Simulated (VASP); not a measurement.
# Ca3SbAs (Pm-3m) in VASP: notebook

The runs below take Ca3SbAs through single point, with PBEsol.

Program: VASP 6.6.1. These are calculated values, not measurements. Logs are shortened: lines on timing, memory, paths and dates and some standing lists are left out, and cuts for length are marked.

## Step 1: The cell of the first run

Symmetry: Pm-3m, No. 221, cubic system. Conventional cell: a = 5.490 Å, b = 5.490 Å, c = 5.490 Å, α = 90.00°, β = 90.00°, γ = 90.00°. Ca (site symmetry 4/mmm) has 2 As at 2.75 Å within 3.6 Å. Within 5.1 Å of Sb (site symmetry m-3m) lie 12 Ca at 3.88 Å and 8 As at 4.75 Å. Within 3.6 Å of As (site symmetry m-3m) lie 6 Ca at 2.75 Å.

## Step 2: Single point, PBEsol

INCAR reads:

```
ALGO = Normal
EDIFF = 1E-7
ENCUT = 520
GGA = PS
ISIF = 2
ISMEAR = 0
LASPH = True
LCHARG = False
LREAL = False
LWAVE = False
NBANDS = 28
NELM = 60
PREC = Accurate
SIGMA = 0.01
```

KPOINTS reads:

```
k-points
0
Gamma
  3 3 3
```

POSCAR reads:

```
Ca3SbAs
1.0
    5.4900000000      0.0000000000      0.0000000000
    0.0000000000      5.4900000000      0.0000000000
    0.0000000000      0.0000000000      5.4900000000
Ca Sb As
3 1 1
Direct
    0.0000000000      0.5000000000      0.5000000000
    0.5000000000      0.0000000000      0.5000000000
    0.5000000000      0.5000000000      0.0000000000
    0.0000000000      0.0000000000      0.0000000000
    0.5000000000      0.5000000000      0.5000000000
```

Potentials or basis: VASP PAW PBE potentials, release 64 (Ca_sv, Sb, As).

Command:

```sh
$ cat potpaw_PBE.64/Ca_sv/POTCAR potpaw_PBE.64/Sb/POTCAR potpaw_PBE.64/As/POTCAR > POTCAR
$ mpirun -np 1 vasp_std > vasp.out
```

OUTCAR:

```text
EDIFF = 1E-7
   ENCUT = 520
   GGA = PS
   ISIF = 2
   ISMEAR = 0
   LASPH = True
   LREAL = False
   NELM = 60
   PREC = Accurate

 ion  position               nearest neighbor table
   1  0.000  0.500  0.500-   5 2.75   5 2.75
   2  0.500  0.000  0.500-   5 2.75   5 2.75
   3  0.500  0.500  0.000-   5 2.75   5 2.75
   4  0.000  0.000  0.000-
   5  0.500  0.500  0.500-   1 2.75   2 2.75   3 2.75   3 2.75   2 2.75   1 2.75

  LATTYP: Found a simple cubic cell.
 ALAT       =     5.4900000000

  Lattice vectors:

 A1 = (   5.4900000000,   0.0000000000,   0.0000000000)
 A2 = (   0.0000000000,   5.4900000000,   0.0000000000)
 A3 = (   0.0000000000,   0.0000000000,   5.4900000000)

Analysis of symmetry for initial positions (statically):
=====================================================================
 Subroutine PRICEL returns:
 Original cell was already a primitive cell.

 Routine SETGRP: Setting up the symmetry group for a
 simple cubic supercell.

 Subroutine GETGRP returns: Found 48 space group operations
 (whereof 48 operations were pure point group operations)
 out of a pool of 48 trial point group operations.

The static configuration has the point symmetry O_h .

Analysis of symmetry for dynamics (positions and initial velocities):
=====================================================================
 Subroutine PRICEL returns:
 Original cell was already a primitive cell.

 Routine SETGRP: Setting up the symmetry group for a
 simple cubic supercell.

 Subroutine GETGRP returns: Found 48 space group operations
 (whereof 48 operations were pure point group operations)
 out of a pool of 48 trial point group operations.

The dynamic configuration has the point symmetry O_h .

 Subroutine INISYM returns: Found 48 space group operations
 (whereof 48 operations are pure point group operations),
 and found     1 'primitive' translations

----------------------------------------------------------------------------------------

                                     Primitive cell

  volume of cell :     165.4691

[... 67 lines left out ...]
   ISPIN  =      1    spin polarized calculation?
   LNONCOLLINEAR =      F non collinear calculations
   LSORBIT =      F    spin-orbit coupling
   LASPH  =      T    aspherical Exc in radial PAW
   ENCUT  =  520.0 eV  38.22 Ry    6.18 a.u.  10.21 10.21 10.21*2*pi/ulx,y,z
   NELM   =     60;   NELMIN=  2; NELMDL= -5     # of ELM steps
   EDIFF  = 0.1E-06   stopping-criterion for ELM
   LREAL  =      F    real-space projection
   EDIFFG = 0.1E-05   stopping-criterion for IOM
   NSW    =      0    number of steps for IOM
   IBRION =     -1    ionic relax: 0-MD 1-quasi-New 2-CG
   NFREE  =      0    steps in history (QN), initial steepest desc. (CG)
   ISIF   =      2    stress and relaxation
   ISYM   =      2    0-nonsym 1-usesym 2-fastsym
   POTIM  = 0.5000    time-step for ionic-motion
   TEBEG  =    0.0;   TEEND  =   0.0 temperature during run
   PSTRESS=    0.0 pullay stress
   NELECT =      40.0000    total number of electrons
   NUPDOWN=      -1.0000    fix difference up-down
   EMIN   =  10.00;   EMAX   =-10.00  energy-range for DOS
   EFERMI =   0.00;   METHOD = LEGACY
   ISMEAR =     0;   SIGMA  =   0.01  broadening in eV -4-tet -1-fermi 0-gaus
   EFERMI_NEDOS =   21; number of points for ismear=-14 and -15
   IALGO  =     38    algorithm
   IMIX   =      4    mixing-type and parameters
     AMIX     =   0.40;   BMIX     =  1.00
     AMIX_MAG =   1.60;   BMIX_MAG =  1.00
  volume/ion in A,a.u.               =      33.09       223.33
  Fermi-wavevector in a.u.,A,eV,Ry     =   1.019818  1.927176 14.150438  1.040028
  Thomas-Fermi vector in A             =   2.153353
   LORBIT       =      0    0 simple, 1 ext, 2 COOP (PROOUT), +10 PAW based schemes
   GGA     = PS    functional components
   LHFCALC =     F    Hartree Fock is set to
   AEXX    =    0.0000 exact exchange contribution
   IVDW    =     0    specifies the selected vdW correction
   LEPSILON=     F    determine dielectric tensor
   LRPA    =     F    only Hartree local field effects (RPA)
 non-spin polarized calculation
 Gauss-broadening in eV      SIGMA  =   0.01
  energy-cutoff  :      520.00
  volume of cell :      165.47
 maximum number of plane-waves:      4492
 NGX is ok and might be reduce to    42
   NGX = 21   NGY = 21   NGZ = 21

 number of electron      40.0000005 magnetization

 Free energy of the ion-electron system (eV)
  ---------------------------------------------------
  ext. energy  EPLUGINS =         0.00000000
  ---------------------------------------------------
  free energy    TOTEN  =       -20.54696827 eV

  energy without entropy =      -20.54696827  energy(sigma->0) =      -20.54696827

 E-fermi :   3.0767     XC(G=0):  -8.5307

 val. band max:        3.0116139055   @ k =   0.0000   0.0000   0.0000
 cond. band min:       3.3259060814   @ k =   0.0000   0.0000   0.0000
 fundamental gap:      0.3142921759
 Fermi energy:         3.0767265610

 k-point     1 :       0.0000    0.0000    0.0000
  band No.  band energies     occupation
      1     -38.2104      2.00000
      2     -38.1923      2.00000
      3     -38.1923      2.00000
      4     -19.3713      2.00000
      5     -19.3713      2.00000
      6     -19.3713      2.00000
[... 113 lines left out ...]
     27       6.0233      0.00000
     28       6.3915      0.00000

------------------------ aborting loop because EDIFF is reached ----------------------------------------

  FORCE on cell =-STRESS in cart. coord.  units (eV):
  Direction    XX          YY          ZZ          XY          YZ          ZX
  --------------------------------------------------------------------------------------
  -------------------------------------------------------------------------------------
  Total       -1.2763246     -1.2763246     -1.2763246      0.0000000      0.0000000     -0.0000000
  in kB      -12.3581850    -12.3581850    -12.3581850      0.0000000      0.0000000     -0.0000000
  external PRESSURE =     -12.3581850 kB  Pullay stress =       0.0000000 kB

 VOLUME and BASIS-vectors are now :
 -----------------------------------------------------------------------------
  energy-cutoff  :      520.00
  volume of cell :      165.47
      direct lattice vectors                 reciprocal lattice vectors
     5.490000000  0.000000000  0.000000000     0.182149362  0.000000000  0.000000000
     0.000000000  5.490000000  0.000000000     0.000000000  0.182149362  0.000000000
     0.000000000  0.000000000  5.490000000     0.000000000  0.000000000  0.182149362

 POSITION                                       TOTAL-FORCE (eV/Angst)
 -----------------------------------------------------------------------------------
      0.00000      2.74500      2.74500         0.000000      0.000000      0.000000
      2.74500      0.00000      2.74500         0.000000      0.000000      0.000000
      2.74500      2.74500      0.00000         0.000000      0.000000      0.000000
      0.00000      0.00000      0.00000         0.000000      0.000000      0.000000
      2.74500      2.74500      2.74500         0.000000      0.000000      0.000000
 -----------------------------------------------------------------------------------
    total drift:                                0.000000     -0.000000      0.000000

  FREE ENERGIE OF THE ION-ELECTRON SYSTEM (eV)
  ---------------------------------------------------
  free  energy   TOTEN  =       -20.5469682718 eV

  energy  without entropy=      -20.5469682718  energy(sigma->0) =      -20.54696827
```

Run time: 12 s. Hardware: 1 thread of AMD EPYC 9R45 (Zen 5), shared host; peak memory 0.22 GiB.

What came out:

| Quantity | Value |
| --- | --- |
| Free energy | -20.5470 eV |
| Pressure | -1.2 GPa |
| Band gap on the k mesh | 0.31 eV |

Levels at points of the mesh, in eV from the valence-band top:
```
           k point  band 17  band 18  band 19  band 20  band 21  band 22  band 23  band 24
(0.00, 0.00, 0.00)    -1.88     0.00     0.00     0.00     0.31     0.59     0.59     0.99
```

Caveat: the PAW data sets were made with another functional, which shifts forces and pressure a little; spin-orbit coupling is left out, which moves the levels of the heavy elements.

## Step 3: Single point, PBEsol

INCAR reads:

```
SYSTEM = Ca3SbAs
ALGO = Normal
EDIFF = 1E-6
ENCUT = 520
GGA = PS
ISIF = 2
ISMEAR = 0
LASPH = .TRUE.
LCHARG = .FALSE.
LREAL = .FALSE.
LWAVE = .FALSE.
NBANDS = 28
NELM = 80
PREC = Accurate
SIGMA = 0.01
```

KPOINTS reads:

```
k-points
0
G
  3 3 3
  0 0 0
```

POSCAR is that of step 2.

Potentials or basis: VASP PAW PBE potentials, release 64 (Ca_sv, Sb, As).

Command:

```sh
$ cat potpaw_PBE.64/Ca_sv/POTCAR potpaw_PBE.64/Sb/POTCAR potpaw_PBE.64/As/POTCAR > POTCAR
$ mpirun -np 1 vasp_std > vasp.out
```

Run time: 11 s. Hardware: 1 thread of AMD EPYC 9R45 (Zen 5), shared host; peak memory 0.22 GiB.

Results (log left out):

```
Free energy            : -20.5470 eV
Pressure               : -1.2 GPa
Band gap on the k mesh : 0.31 eV
```

Levels at points of the mesh, in eV from the valence-band top:
```
           k point  band 17  band 18  band 19  band 20  band 21  band 22  band 23  band 24
(0.00, 0.00, 0.00)    -1.88     0.00     0.00     0.00     0.31     0.59     0.59     0.99
```

Caveat: the PAW data sets were made with another functional, which shifts forces and pressure a little; spin-orbit coupling is left out, which moves the levels of the heavy elements.
